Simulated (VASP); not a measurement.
# NaYCl4 (F-43m) in VASP: a series of runs, part 2 of 2

VASP 6.6.1. Earlier steps stand in the parts before.

## (3) Relaxation of cell and atoms, PBE

This run uses another cell than the first one, of 27.98 Å³/atom.

Contents of INCAR:

```
SYSTEM = NaYCl4
ALGO = Normal ; EDIFF = 1E-6
EDIFFG = -0.01 ; ENCUT = 600
GGA = PE ; IBRION = 2
ISIF = 3 ; ISMEAR = 0
LASPH = .TRUE. ; LCHARG = .FALSE.
LREAL = .FALSE. ; LWAVE = .FALSE.
NELM = 100 ; NSW = 100
PREC = Accurate ; SIGMA = 0.1
```

Contents of KPOINTS:

```
k-points
0
G
  8 8 8
  0 0 0
```

Contents of POSCAR:

```
NaYCl4
1.0
    0.0000000000      4.3786804600      4.3786804600
    4.3786804600      0.0000000000      4.3786804600
    4.3786804600      4.3786804600      0.0000000000
Na Y Cl
1 1 4
Direct
    0.0000000000      0.0000000000      0.0000000000
    0.7500000000      0.7500000000      0.7500000000
    0.8746970000      0.3751010000      0.3751010000
    0.3751010000      0.3751010000      0.3751010000
    0.3751010000      0.8746970000      0.3751010000
    0.3751010000      0.3751010000      0.8746970000
```

Potentials or basis: VASP PAW PBE potentials, release 64 (Na_pv, Y_sv, Cl).

On the command line:

```
cat potpaw_PBE.64/Na_pv/POTCAR potpaw_PBE.64/Y_sv/POTCAR potpaw_PBE.64/Cl/POTCAR > POTCAR
mpirun -np 1 vasp_std > vasp.out
```

OUTCAR:

```text
SYSTEM = NaYCl4
   EDIFF = 1E-6
   EDIFFG = -0.01
   ENCUT = 600
   GGA = PE
   IBRION = 2
   ISIF = 3
   ISMEAR = 0
   LASPH = .TRUE.
   LREAL = .FALSE.
   NELM = 100
   NSW = 100
   PREC = Accurate

 ion  position               nearest neighbor table
   1  0.000  0.000  0.000-
   2  0.750  0.750  0.750-
   3  0.875  0.375  0.375-
   4  0.375  0.375  0.375-
   5  0.375  0.875  0.375-
   6  0.375  0.375  0.875-

  LATTYP: Found a face centered cubic cell.
 ALAT       =     8.7573609200

  Lattice vectors:

 A1 = (   0.0000000000,   4.3786804600,   4.3786804600)
 A2 = (   4.3786804600,   0.0000000000,   4.3786804600)
 A3 = (   4.3786804600,   4.3786804600,   0.0000000000)

Analysis of symmetry for initial positions (statically):
=====================================================================
 Subroutine PRICEL returns:
 Original cell was already a primitive cell.

 Routine SETGRP: Setting up the symmetry group for a
 face centered cubic supercell.

 Subroutine GETGRP returns: Found 24 space group operations
 (whereof 24 operations were pure point group operations)
 out of a pool of 48 trial point group operations.

The static configuration has the point symmetry T_d .

Analysis of symmetry for dynamics (positions and initial velocities):
=====================================================================
 Subroutine PRICEL returns:
 Original cell was already a primitive cell.

 Routine SETGRP: Setting up the symmetry group for a
 face centered cubic supercell.

 Subroutine GETGRP returns: Found 24 space group operations
[... 132 lines left out ...]
  volume/ion in A,a.u.               =      27.98       188.84
  Fermi-wavevector in a.u.,A,eV,Ry     =   1.063263  2.009276 15.381781  1.130529
  Thomas-Fermi vector in A             =   2.198742
   LORBIT       =      0    0 simple, 1 ext, 2 COOP (PROOUT), +10 PAW based schemes
   GGA     = PE    functional components
   LHFCALC =     F    Hartree Fock is set to
   AEXX    =    0.0000 exact exchange contribution
   IVDW    =     0    specifies the selected vdW correction
   LEPSILON=     F    determine dielectric tensor
   LRPA    =     F    only Hartree local field effects (RPA)
 conjugate gradient relaxation of ions
 non-spin polarized calculation
 Gauss-broadening in eV      SIGMA  =   0.10
  energy-cutoff  :      600.00
  volume of cell :      167.90
 maximum number of plane-waves:      5660
 NGX is ok and might be reduce to    50
   NGX = 25   NGY = 25   NGZ = 25

--------------------------------------- Ionic step        1  -------------------------------------------

 number of electron      46.0000005 magnetization

 Free energy of the ion-electron system (eV)
  ---------------------------------------------------
  ext. energy  EPLUGINS =         0.00000000
  ---------------------------------------------------
  free energy    TOTEN  =       -17.78854514 eV

  energy without entropy =      -17.76554096  energy(sigma->0) =      -17.77704305

------------------------ aborting loop because EDIFF is reached ----------------------------------------

  FORCE on cell =-STRESS in cart. coord.  units (eV):
  Direction    XX          YY          ZZ          XY          YZ          ZX
  --------------------------------------------------------------------------------------
  -------------------------------------------------------------------------------------
  Total       -3.1031806     -3.1031806     -3.1031806      0.0000000      0.0000000     -0.0000000
  in kB      -29.6113276    -29.6113276    -29.6113276      0.0000000      0.0000000     -0.0000000
  external PRESSURE =     -29.6113276 kB  Pullay stress =       0.0000000 kB
[... 147 lines left out ...]
--------------------------------------- Ionic step        5  -------------------------------------------

 number of electron      46.0000004 magnetization

 Free energy of the ion-electron system (eV)
  ---------------------------------------------------
  ext. energy  EPLUGINS =         0.00000000
  ---------------------------------------------------
  free energy    TOTEN  =       -17.97161145 eV

  energy without entropy =      -17.94929678  energy(sigma->0) =      -17.96045411

 E-fermi :   3.1129     XC(G=0):  -8.7389

 val. band max:        3.1055336926   @ k =  -0.1250   0.1250   0.0000
 cond. band min:       3.1254533311   @ k =   0.5000   0.1250   0.0000
 fundamental gap:      0.0199196384
 Fermi energy:         3.1128849850

 k-point     1 :       0.0000    0.0000    0.0000
  band No.  band energies     occupation
      1     -42.8259      2.00000
      2     -22.6383      2.00000
      3     -22.6383      2.00000
      4     -22.6383      2.00000
      5     -22.4068      2.00000
      6     -22.4068      2.00000
[... 709 lines left out ...]
     26       3.8635      0.00000
     27       4.0252      0.00000

 [... further k-points ...]

------------------------ aborting loop because EDIFF is reached ----------------------------------------

  FORCE on cell =-STRESS in cart. coord.  units (eV):
  Direction    XX          YY          ZZ          XY          YZ          ZX
  --------------------------------------------------------------------------------------
  -------------------------------------------------------------------------------------
  Total        0.0254841      0.0254841      0.0254841      0.0000000     -0.0000000     -0.0000000
  in kB        0.2724196      0.2724196      0.2724196      0.0000000     -0.0000000     -0.0000000
  external PRESSURE =       0.2724196 kB  Pullay stress =       0.0000000 kB
[... 21 lines left out ...]
  FREE ENERGIE OF THE ION-ELECTRON SYSTEM (eV)
  ---------------------------------------------------
  free  energy   TOTEN  =       -17.9716114457 eV

  energy  without entropy=      -17.9492967809  energy(sigma->0) =      -17.96045411

 reached required accuracy - stopping structural energy minimisation
```

It took 25 min on 1 thread of Intel Xeon Platinum 8488C (Sapphire Rapids), shared host; peak memory 0.5 GiB.

What came out:

| Property | Result |
| --- | --- |
| Free energy | -17.9716 eV |
| Relaxed volume | 24.98 Å³/atom |
| Relaxed cell | a = 5.962 Å, b = 5.962 Å, c = 5.962 Å, α = 60.00°, β = 60.00°, γ = 60.00° |
| Space group after relaxing (to 0.1 Å) | F-43m (No. 216) |
| Energy gained by relaxing | 30.5 meV/atom |
| Ionic steps | 5 |
| Pressure after relaxing | 0.0 GPa |
| Largest force after relaxing | 0.007 eV/Å |
| Band gap on the k mesh | zero (bands 23 and 24 overlap by 0.11 eV) |

Forces in eV/Å, atoms in the order of the input:
```
Na   0.000  0.000  0.000
Y    0.000  0.000  0.000
Cl  -0.004  0.004  0.004
Cl  -0.004 -0.004 -0.004
Cl   0.004 -0.004  0.004
Cl   0.004  0.004 -0.004
```

Step by step:
```
step  energy change (eV)  largest force (eV/Å)  pressure (GPa)  volume (Å³)
   1              0.0000                0.0122           -2.96       167.90
   2             -0.1621                0.0250           -1.15       155.65
   3             -0.1829                0.0309           -0.05       150.23
   4             -0.1829                0.0313            0.03       149.89
   5             -0.1831                0.0073            0.03       149.88
```

Final structure:
```
Na Y Cl
1.0
     0.00000    4.21603    4.21603
     4.21603    0.00000    4.21603
     4.21603    4.21603    0.00000
Na Y Cl
1 1 4
Cartesian
  0.0000 0.0000 0.0000
  6.3240 6.3240 6.3240
  3.1614 5.2706 5.2706
  3.1614 3.1614 3.1614
  5.2706 3.1614 5.2706
  5.2706 5.2706 3.1614
```

Caveat: semilocal functionals underestimate gaps, and a narrow one can read as zero.

## (4) Single point, PBE

Contents of INCAR:

```
PREC     = Accurate       # precision mode
ENCUT    = 520            # plane-wave cutoff, eV
EDIFF    = 1E-7           # SCF threshold, eV
ISMEAR   = 0              # smearing method
SIGMA    = 0.1            # smearing width, eV
LREAL    = F              # projectors in reciprocal space
LASPH    = T              # aspherical terms in the spheres
NELM     = 100            # most SCF steps
ALGO     = Normal         # electronic algorithm
ISIF     = 2              # what is computed and relaxed
LWAVE    = F              # write WAVECAR
LCHARG   = F              # write CHGCAR
GGA      = PE             # functional
NBANDS   = 32             # bands
```

Contents of KPOINTS:

```
Automatic mesh
0
Gamma
  8 8 8
```

Contents of POSCAR:

```
NaYCl4
1.0
    0.0000000000      4.2178914699      4.2178914699
    4.2178914699      0.0000000000      4.2178914699
    4.2178914699      4.2178914699      0.0000000000
Na Y Cl
1 1 4
Direct
    0.0000000000      0.0000000000      0.0000000000
    0.7500000000      0.7500000000      0.7500000000
    0.8753348684      0.3748883772      0.3748883772
    0.3748883772      0.3748883772      0.3748883772
    0.3748883772      0.8753348684      0.3748883772
    0.3748883772      0.3748883772      0.8753348684
```

Potentials or basis: VASP PAW PBE potentials, release 64 (Na_pv, Y_sv, Cl).

On the command line:

```
cat potpaw_PBE.64/Na_pv/POTCAR potpaw_PBE.64/Y_sv/POTCAR potpaw_PBE.64/Cl/POTCAR > POTCAR
mpirun -np 1 vasp_std > vasp.out
```

OUTCAR:

```text
PREC = Accurate
   ENCUT = 520
   EDIFF = 1E-7
   ISMEAR = 0
   LREAL = F
   LASPH = T
   NELM = 100
   ISIF = 2
   GGA = PE

 ion  position               nearest neighbor table
   1  0.000  0.000  0.000-
   2  0.750  0.750  0.750-   3 3.50   5 3.50   6 3.50   4 3.50   4 3.50   4 3.50   3 3.50   6 3.50
                             5 3.50   3 3.50   5 3.50   6 3.50
   3  0.875  0.375  0.375-   2 3.50   2 3.50   2 3.50
   4  0.375  0.375  0.375-   2 3.50   2 3.50   2 3.50
   5  0.375  0.875  0.375-   2 3.50   2 3.50   2 3.50
   6  0.375  0.375  0.875-   2 3.50   2 3.50   2 3.50

  LATTYP: Found a face centered cubic cell.
 ALAT       =     8.4357829398

  Lattice vectors:

 A1 = (   0.0000000000,   4.2178914699,   4.2178914699)
 A2 = (   4.2178914699,   0.0000000000,   4.2178914699)
 A3 = (   4.2178914699,   4.2178914699,   0.0000000000)

Analysis of symmetry for initial positions (statically):
=====================================================================
 Subroutine PRICEL returns:
 Original cell was already a primitive cell.

 Routine SETGRP: Setting up the symmetry group for a
[... 181 lines left out ...]
 fundamental gap:      0.0206793270
 Fermi energy:         3.1012709731

 k-point     1 :       0.0000    0.0000    0.0000
  band No.  band energies     occupation
      1     -42.8408      2.00000
      2     -22.6528      2.00000
      3     -22.6528      2.00000
      4     -22.6528      2.00000
      5     -22.4173      2.00000
      6     -22.4173      2.00000
[... 829 lines left out ...]
     31       7.4813      0.00000
     32       8.3584      0.00000

 [... further k-points ...]

------------------------ aborting loop because EDIFF is reached ----------------------------------------

  FORCE on cell =-STRESS in cart. coord.  units (eV):
  Direction    XX          YY          ZZ          XY          YZ          ZX
  --------------------------------------------------------------------------------------
  -------------------------------------------------------------------------------------
  Total       -0.0573045     -0.0573045     -0.0573045      0.0000000      0.0000000      0.0000000
  in kB       -0.6117626     -0.6117626     -0.6117626      0.0000000      0.0000000      0.0000000
  external PRESSURE =      -0.6117626 kB  Pullay stress =       0.0000000 kB

 VOLUME and BASIS-vectors are now :
 -----------------------------------------------------------------------------
  energy-cutoff  :      520.00
  volume of cell :      150.08
      direct lattice vectors                 reciprocal lattice vectors
     0.000000000  4.217891470  4.217891470    -0.118542642  0.118542642  0.118542642
     4.217891470  0.000000000  4.217891470     0.118542642 -0.118542642  0.118542642
     4.217891470  4.217891470  0.000000000     0.118542642  0.118542642 -0.118542642

 POSITION                                       TOTAL-FORCE (eV/Angst)
 -----------------------------------------------------------------------------------
      0.00000      0.00000      0.00000         0.000000      0.000000      0.000000
      6.32684      6.32684      6.32684         0.000000      0.000000      0.000000
      3.16248      5.27331      5.27331         0.000245     -0.000245     -0.000245
      3.16248      3.16248      3.16248         0.000245      0.000245      0.000245
      5.27331      3.16248      5.27331        -0.000245      0.000245     -0.000245
      5.27331      5.27331      3.16248        -0.000245     -0.000245      0.000245
 -----------------------------------------------------------------------------------
    total drift:                               -0.000000     -0.000000      0.000000

  FREE ENERGIE OF THE ION-ELECTRON SYSTEM (eV)
  ---------------------------------------------------
  free  energy   TOTEN  =       -17.9702205164 eV

  energy  without entropy=      -17.9479308636  energy(sigma->0) =      -17.95907569
```

OSZICAR:

```text
N       E                     dE             d eps       ncg     rms          rms(c)
DAV:   1     0.370542659722E+03    0.37054E+03   -0.21268E+04  1920   0.135E+03
DAV:   2     0.198055870878E+02   -0.35074E+03   -0.32974E+03  2112   0.323E+02
DAV:   3    -0.224672192143E+02   -0.42273E+02   -0.40823E+02  2824   0.103E+02
DAV:   4    -0.240884407190E+02   -0.16212E+01   -0.16113E+01  2688   0.186E+01
[... 14 lines left out ...]
DAV:  19    -0.179702925442E+02    0.15632E-02   -0.10171E-03  2112   0.134E-01    0.666E-02
DAV:  20    -0.179702276976E+02    0.64847E-04   -0.12351E-04  2360   0.481E-02    0.220E-02
DAV:  21    -0.179702236088E+02    0.40888E-05   -0.69039E-06  2560   0.108E-02    0.111E-02
DAV:  22    -0.179702205670E+02    0.30418E-05   -0.28024E-06  1896   0.797E-03    0.532E-03
DAV:  23    -0.179702205164E+02    0.50582E-07   -0.18920E-07  2048   0.219E-03
   1 F= -.17970221E+02 E0= -.17959076E+02  d E =-.222897E-01
```

stdout:

```text
POSCAR found type information on POSCAR NaY Cl
 POSCAR found :  3 types and       6 ions
 scaLAPACK will be used
 LDA part: xc-table for (Slater+PW92), standard interpolation
 POSCAR, INCAR and KPOINTS ok, starting setup
 FFT: planning ... GRIDC
 FFT: planning ... GRID_SOFT
 FFT: planning ... GRID
 WAVECAR not read
 entering main loop
```

Run time: 7.1 min. Hardware: 1 thread of Intel Xeon Platinum 8488C (Sapphire Rapids), shared host; peak memory 0.41 GiB.

Results:

```
Free energy            : -17.9702 eV
Pressure               : -0.1 GPa
Band gap on the k mesh : zero (bands 23 and 24 overlap by 0.11 eV)
```

Levels at points of the mesh, in eV from the Fermi level:
```csv
k point,band 19,band 20,band 21,band 22,band 23,band 24,band 25,band 26,band 27,band 28
"(0.00, 0.00, 0.00)",-1.09,-1.09,-0.75,0.06,0.06,0.06,0.62,0.62,0.62,1.32
"(0.50, 0.00, 0.00)",-2.69,-2.20,-1.07,-0.13,-0.13,-0.05,0.82,0.82,1.04,1.04
"(0.50, 0.50, 0.00)",-2.60,-2.50,-2.50,-0.25,-0.25,0.45,0.51,0.51,0.59,1.29
```

Caveat: semilocal functionals underestimate gaps, and a narrow one can read as zero.

The gap in the log of VASP goes by the Fermi energy; the results here count the filled bands.